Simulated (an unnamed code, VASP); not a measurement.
# P2O5 (Pnma) in two plane-wave programs, part 2 of 3

One calculation is typed for both programs; each brings its own data sets. How far apart do they land? Of the first pair: The structure shown is the start of the unnamed-code relaxation below; VASP solves that cell, so the two are compared at the walk's first step.

VASP 6.6.1 and the unnamed code.

So far: The structure; the unnamed code: relaxation, LDA.

### 3. VASP: single point, LDA, start cell, pair 1

Level of this step: LDA; plane waves and PAW (P, O) (VASP).

The same cell, functional (in two slightly different forms), mesh and smearing now go to VASP, with its own data sets.

Lines of VASP's logs that name or quote its potential files are left out.

INCAR reads:

```
SYSTEM = P2O5
PREC = Accurate
ENCUT = 520
EDIFF = 1E-06
NELM = 120
ISMEAR = -1
SIGMA = 0.01
LREAL = .FALSE.
ALGO = Normal
GGA = PW92
NBANDS = 100
LORBIT = 11
LWAVE = .FALSE.
LCHARG = .FALSE.
ISIF = 2
LASPH = .TRUE.
GGA_COMPAT = .FALSE.
EFERMI = MIDGAP
KPAR = 4
```

POSCAR reads:

```
P2O5
1.0
    9.1915940000      0.0000000000      0.0000000000
    0.0000000000      4.8899920000      0.0000000000
    0.0000000000      0.0000000000      7.2067650000
P O
8 20
Direct
    0.2454019401      0.2500000000      0.7147217926
    0.7545981687      0.7500000000      0.2852781380
    0.2545981687      0.7500000000      0.2147217926
    0.7454019401      0.2500000000      0.7852781380
    0.4016039547      0.2500000000      0.3502155960
    0.5983961541      0.7500000000      0.6497843346
    0.0983961541      0.7500000000      0.8502155960
    0.9016039547      0.2500000000      0.1497843346
    0.2787820317      0.2500000000      0.5007501285
    0.7212180771      0.7500000000      0.4992498021
    0.2212180771      0.7500000000      0.0007501285
    0.7787820317      0.2500000000      0.9992498021
    0.3644964627      0.2500000000      0.8445592093
    0.6355036461      0.7500000000      0.1554407213
    0.1355036461      0.7500000000      0.3445592093
    0.8644964627      0.2500000000      0.6554407213
    0.5523231063      0.2500000000      0.4103782002
    0.4476770025      0.7500000000      0.5896217304
    0.9476770025      0.7500000000      0.9103782002
    0.0523231063      0.2500000000      0.0896217304
    0.1389772547      0.9985350180      0.7236241920
    0.8610228541      0.4985350180      0.2763757386
    0.3610228541      0.0014649820      0.2236241920
    0.6389772547      0.5014649820      0.7763757386
    0.8610228541      0.0014649820      0.2763757386
    0.1389772547      0.5014649820      0.7236241920
    0.6389772547      0.9985350180      0.7763757386
    0.3610228541      0.4985350180      0.2236241920
```

KPOINTS reads:

```
Automatic mesh
0
Gamma
3 6 4
0 0 0
```

PAW data sets: P and O (LDA family, release 64).

On the command line:

```
> mpirun -np 4 vasp_std
```

Numbers of over 12 decimals in the logs are rounded to 6 here.

Output:

```text
[banner, memory and clock lines left out]
running    4 mpi-ranks, on    1 nodes
 distrk:  each k-point on    1 cores,    4 groups
 distr:  one band on    1 cores,    1 groups

 POSCAR found type information on POSCAR P O
 POSCAR found :  2 types and      28 ions
|                                                                             |
|               ----> ADVICE to this user running VASP <----                  |
|                                                                             |
|     You have a (more or less) 'large supercell' and for larger cells it     |
|     might be more efficient to use real-space projection operators.         |
|     Therefore, try LREAL= Auto in the INCAR file.                           |
|     Mind: For very accurate calculation, you might also keep the            |
|     reciprocal projection scheme (i.e. LREAL=.FALSE.).                      |
|                                                                             |

|                                                                             |
|               ----> ADVICE to this user running VASP <----                  |
|                                                                             |
|     You enforced a specific xc type in the INCAR file but a different       |
|     [... a line on the potential file left out ...]
|     I HOPE YOU KNOW WHAT YOU ARE DOING!                                     |
|                                                                             |

 LDA part: xc-table for (Slater(with rela. corr.)+PW92), standard interpolation
 POSCAR, INCAR and KPOINTS ok, starting setup
 FFT: planning ... GRIDC
 FFT: planning ... GRID_SOFT
 FFT: planning ... GRID
 WAVECAR not read
 entering main loop
       N       E                     dE             d eps       ncg     rms          rms(c)
DAV:   1     0.105798065386E+04    0.10580E+04   -0.88108E+04  4800   0.152E+03
DAV:   2    -0.177752190059E+03   -0.12357E+04   -0.12052E+04  5872   0.354E+02
DAV:   3    -0.247964446059E+03   -0.70212E+02   -0.69794E+02  5744   0.903E+01
DAV:   4    -0.249133936146E+03   -0.11695E+01   -0.11647E+01  6040   0.121E+01
DAV:   5    -0.249158410687E+03   -0.24475E-01   -0.24436E-01  5736   0.168E+00    0.642E+01
DAV:   6    -0.220382288558E+03    0.28776E+02   -0.11368E+02  5536   0.349E+01    0.329E+01
DAV:   7    -0.219908018225E+03    0.47427E+00   -0.67249E+00  5768   0.844E+00    0.798E+00
DAV:   8    -0.219677645543E+03    0.23037E+00   -0.55088E-01  5696   0.265E+00    0.285E+00
DAV:   9    -0.219631650536E+03    0.45995E-01   -0.63812E-02  6696   0.144E+00    0.823E-01
DAV:  10    -0.219630723964E+03    0.92657E-03   -0.19136E-02  5736   0.539E-01    0.482E-01
DAV:  11    -0.219630355015E+03    0.36895E-03   -0.19131E-03  5928   0.216E-01    0.201E-01
DAV:  12    -0.219630425763E+03   -0.70749E-04   -0.40373E-04  5736   0.811E-02    0.463E-02
DAV:  13    -0.219630427574E+03   -0.18109E-05   -0.21848E-05  5832   0.241E-02    0.227E-02
DAV:  14    -0.219630428289E+03   -0.71509E-06   -0.15779E-05  5728   0.169E-02    0.862E-03
DAV:  15    -0.219630427577E+03    0.71235E-06   -0.21853E-06  3488   0.723E-03
   1 F= -.21963043E+03 E0= -.21963043E+03  d E =0.000000E+00
```

Parts of OUTCAR (step 3):

```text
ion  position               nearest neighbor table
   1  0.245  0.250  0.715-  13 1.44   9 1.57  21 1.57  26 1.57
   2  0.755  0.750  0.285-  14 1.44  10 1.57  22 1.57  25 1.57
   3  0.255  0.750  0.215-  15 1.44  11 1.57  23 1.57  28 1.57
   4  0.745  0.250  0.785-  16 1.44  12 1.57  24 1.57  27 1.57
   5  0.402  0.250  0.350-  17 1.45  23 1.56  28 1.56   9 1.57
   6  0.598  0.750  0.650-  18 1.45  24 1.56  27 1.56  10 1.57
   7  0.098  0.750  0.850-  19 1.45  21 1.56  26 1.56  11 1.57
   8  0.902  0.250  0.150-  20 1.45  22 1.56  25 1.56  12 1.57
   9  0.279  0.250  0.501-   5 1.57   1 1.57
  10  0.721  0.750  0.499-   6 1.57   2 1.57
  11  0.221  0.750  0.001-   7 1.57   3 1.57
  12  0.779  0.250  0.999-   8 1.57   4 1.57
  13  0.364  0.250  0.845-   1 1.44
  14  0.636  0.750  0.155-   2 1.44
  15  0.136  0.750  0.345-   3 1.44
  16  0.864  0.250  0.655-   4 1.44
  17  0.552  0.250  0.410-   5 1.45
  18  0.448  0.750  0.590-   6 1.45
  19  0.948  0.750  0.910-   7 1.45
  20  0.052  0.250  0.090-   8 1.45
  21  0.139  0.999  0.724-   7 1.56   1 1.57
  22  0.861  0.499  0.276-   8 1.56   2 1.57
  23  0.361  0.001  0.224-   5 1.56   3 1.57
  24  0.639  0.501  0.776-   6 1.56   4 1.57
  25  0.861  0.001  0.276-   8 1.56   2 1.57
  26  0.139  0.501  0.724-   7 1.56   1 1.57
  27  0.639  0.999  0.776-   6 1.56   4 1.57
  28  0.361  0.499  0.224-   5 1.56   3 1.57

  LATTYP: Found a simple orthorhombic cell.
 ALAT       =     4.8899920000
 B/A-ratio  =     1.4737784847
 C/A-ratio  =     1.8796746498

 Subroutine GETGRP returns: Found  8 space group operations
 (whereof  2 operations were pure point group operations)

The static configuration has the point symmetry S_2 .
 The point group associated with its full space group is D_2h.

 Found     24 irreducible k-points:

   k-points           NKPTS =     24   k-points in BZ     NKDIM =     24   number of bands    NBANDS=    100

   dimension x,y,z NGX =    70 NGY =   36 NGZ =   54
   dimension x,y,z NGXF=   140 NGYF=   72 NGZF=  108

   ENCUT  =  520.0 eV  38.22 Ry    6.18 a.u.  17.09  9.09 13.40*2*pi/ulx,y,z

   NELECT =     160.0000    total number of electrons

 k-points in reciprocal lattice and weights: Automatic mesh
   0.00000000  0.00000000  0.00000000       0.014
   0.33333333  0.00000000  0.00000000       0.028
   0.00000000  0.16666667  0.00000000       0.028
   0.33333333  0.16666667  0.00000000       0.056
   0.00000000  0.33333333  0.00000000       0.028
   0.33333333  0.33333333  0.00000000       0.056
   0.00000000  0.50000000  0.00000000       0.014
   0.33333333  0.50000000  0.00000000       0.028
   0.00000000  0.00000000  0.25000000       0.028
[...]
0.00000000  0.50000000  0.50000000       0.014
   0.33333333  0.50000000  0.50000000       0.028

 average (electrostatic) potential at core
       1 -89.0876       2 -89.0875       3 -89.0876       4 -89.0875       5 -89.2729
       6 -89.2729       7 -89.2729       8 -89.2729       9 -75.1896      10 -75.1896
      11 -75.1896      12 -75.1896      13 -72.2313      14 -72.2313      15 -72.2313
      16 -72.2313      17 -72.5634      18 -72.5634      19 -72.5634      20 -72.5634
      21 -75.0570      22 -75.0570      23 -75.0570      24 -75.0570      25 -75.0570
      26 -75.0570      27 -75.0570      28 -75.0570

 E-fermi :   4.0452

 k-point     1 :       0.0000    0.0000    0.0000
  band No.  band energies     occupation
    ...
     76       0.8800      2.00000
     77       1.0532      2.00000
     78       1.1298      2.00000
     79       1.1485      2.00000
     80       1.3251      2.00000
     81       6.7623      0.00000
     82       7.2717      0.00000
     83       8.1157      0.00000
     84       8.3011      0.00000
     85       8.5647      0.00000
    ...

 k-point     2 :       0.3333    0.0000    0.0000
  band No.  band energies     occupation
    ...
     76       0.8961      2.00000
     77       0.9141      2.00000
     78       0.9881      2.00000
     79       1.2662      2.00000
     80       1.3160      2.00000
     81       6.9594      0.00000
     82       7.2151      0.00000
     83       8.1443      0.00000
     84       8.2272      0.00000
     85       8.5738      0.00000
    ...

 k-point     3 :       0.0000    0.1667    0.0000
  band No.  band energies     occupation
    ...
     76       1.0017      2.00000
     77       1.0232      2.00000
     78       1.0869      2.00000
     79       1.0889      2.00000
     80       1.1557      2.00000
     81       7.1468      0.00000
     82       7.6423      0.00000
     83       8.3957      0.00000
     84       8.6269      0.00000
     85       8.7971      0.00000
    ...

  Total       -1.7522946     -4.1647562     -2.8133476      0.0000000      0.0000000      0.0000000
  in kB       -8.6671910    -20.5996965    -13.9153661      0.0000000      0.0000000      0.0000000
  external PRESSURE =     -14.3940845 kB  Pullay stress =       0.0000000 kB

  energy-cutoff  :      520.00
  volume of cell :      323.92
      direct lattice vectors                 reciprocal lattice vectors
     9.191594000  0.000000000  0.000000000     0.108795058  0.000000000  0.000000000
     0.000000000  4.889992000  0.000000000     0.000000000  0.204499312  0.000000000
     0.000000000  0.000000000  7.206765000     0.000000000  0.000000000  0.138758514

 POSITION                                       TOTAL-FORCE (eV/Angst)
 -----------------------------------------------------------------------------------
      2.25564      1.22250      5.15083        -0.055982      0.000000     -0.065206
      6.93596      3.66749      2.05593         0.055982      0.000000      0.065206
      2.34016      3.66749      1.54745         0.055982      0.000000     -0.065206
      6.85143      1.22250      5.65932        -0.055982      0.000000      0.065206
      3.69138      1.22250      2.52392        -0.016983      0.000000      0.011172
      5.50021      3.66749      4.68284         0.016983      0.000000     -0.011172
      0.90442      3.66749      6.12730         0.016983      0.000000      0.011172
      8.28718      1.22250      1.07946        -0.016983      0.000000     -0.011172
      2.56245      1.22250      3.60879        -0.028331      0.000000     -0.009383
      6.62914      3.66749      3.59798         0.028331      0.000000      0.009383
      2.03335      3.66749      0.00541         0.028331      0.000000     -0.009383
      7.15825      1.22250      7.20136        -0.028331      0.000000      0.009383
      3.35030      1.22250      6.08654         0.118727      0.000000      0.095473
      5.84129      3.66749      1.12022        -0.118727      0.000000     -0.095473
      1.24549      3.66749      2.48316        -0.118727      0.000000      0.095473
      7.94610      1.22250      4.72361         0.118727      0.000000     -0.095473
      5.07673      1.22250      2.95750         0.110071      0.000000      0.061141
      4.11487      3.66749      4.24927        -0.110071      0.000000     -0.061141
      8.71066      3.66749      6.56088        -0.110071      0.000000      0.061141
      0.48093      1.22250      0.64588         0.110071      0.000000     -0.061141
      1.27742      4.88283      5.21499         0.001777      0.007528     -0.013719
      7.91417      2.43783      1.99177        -0.001777      0.007528      0.013719
      3.31838      0.00716      1.61161        -0.001777     -0.007528     -0.013719
      5.87322      2.45216      5.59516         0.001777     -0.007528      0.013719
      7.91417      0.00716      1.99177        -0.001777     -0.007528      0.013719
      1.27742      2.45216      5.21499         0.001777     -0.007528     -0.013719
      5.87322      4.88283      5.59516         0.001777      0.007528      0.013719
      3.31838      2.43783      1.61161        -0.001777      0.007528     -0.013719
 -----------------------------------------------------------------------------------
    total drift:                               -0.000568     -0.000295      0.001207

  FREE ENERGIE OF THE ION-ELECTRON SYSTEM (eV)
  ---------------------------------------------------
  free  energy   TOTEN  =      -219.6304275770 eV

  energy  without entropy=     -219.6304275770  energy(sigma->0) =     -219.63042758

 total charge
# of ion       s       p       d       tot
------------------------------------------
    1        0.908   1.523   0.000   2.432
    2        0.908   1.523   0.000   2.432
    3        0.908   1.523   0.000   2.432
    4        0.908   1.523   0.000   2.432
    5        0.904   1.517   0.000   2.421
    6        0.904   1.517   0.000   2.421
    7        0.904   1.517   0.000   2.421
    8        0.904   1.517   0.000   2.421
    9        1.542   3.721   0.000   5.263
   10        1.542   3.721   0.000   5.263
   11        1.542   3.721   0.000   5.263
   12        1.542   3.721   0.000   5.263
   13        1.584   3.539   0.000   5.123
   14        1.584   3.539   0.000   5.123
   15        1.584   3.539   0.000   5.123
   16        1.584   3.539   0.000   5.123
   17        1.575   3.557   0.000   5.132
   18        1.575   3.557   0.000   5.132
   19        1.575   3.557   0.000   5.132
   20        1.575   3.557   0.000   5.132
   21        1.544   3.712   0.000   5.256
   22        1.544   3.712   0.000   5.256
   23        1.544   3.712   0.000   5.256
   24        1.544   3.712   0.000   5.256
   25        1.544   3.712   0.000   5.256
   26        1.544   3.712   0.000   5.256
   27        1.544   3.712   0.000   5.256
   28        1.544   3.712   0.000   5.256
--------------------------------------------------
tot         38.404  85.129   0.000 123.534

[... 3 further parts left out ...]
```

The run ends at a pressure of -1.44 GPa, with forces up to 0.15 eV/Å.

### 4. Side by side

Known differences besides the potentials themselves: the cutoff is 420 eV in the unnamed code and 520 eV in VASP; VASP's log shows a relativistic correction to its local exchange, the unnamed code's none. Total energies have different zeros and are not compared.

Forces on 7 of the 28 atoms, those with the largest forces and the largest differences (eV/Å; atoms numbered as in POSCAR):

```tsv
atom	unnamed code x, y, z	VASP x, y, z
O13	0.243, 0.000, 0.206	0.119, 0.000, 0.095
O14	-0.243, 0.000, -0.206	-0.119, 0.000, -0.095
O15	-0.243, 0.000, 0.206	-0.119, 0.000, 0.095
O16	0.243, 0.000, -0.206	0.119, 0.000, -0.095
O18	-0.243, 0.000, -0.094	-0.110, 0.000, -0.061
O19	-0.243, 0.000, 0.094	-0.110, 0.000, 0.061
O20	0.243, 0.000, -0.094	0.110, 0.000, -0.061
```

The forces differ by 72 meV/Å r.m.s., which is 149.6 % of the r.m.s. force of 0.048 eV/Å (both taken over all components).

### 5. The unnamed code: relaxation, LDA

This run makes the geometry at which the two programs are then compared. The cell compared in this pair holds 312.08 Å³, against 323.92 Å³ for the pair before.

The structure compared here is the end of the unnamed-code relaxation.

This is the run of step 2 again, met here at its other cell.

(Continued in part 3 of 3.)

[Lines on the potential files, build, host, timing and source positions are cut from VASP's logs without a mark.]

[Logs are printed without paths, hosts, clocks, repeated set-up lines and the standing remarks that a program may print on its own settings, such as how far it seeks lower states.]

[Hosts, paths, dates, database ids (printed as entryN), source tags and the programs' standing remarks are cut or masked in the printed files.]

[VASP runs that did not converge can be left out without a line of their own.]
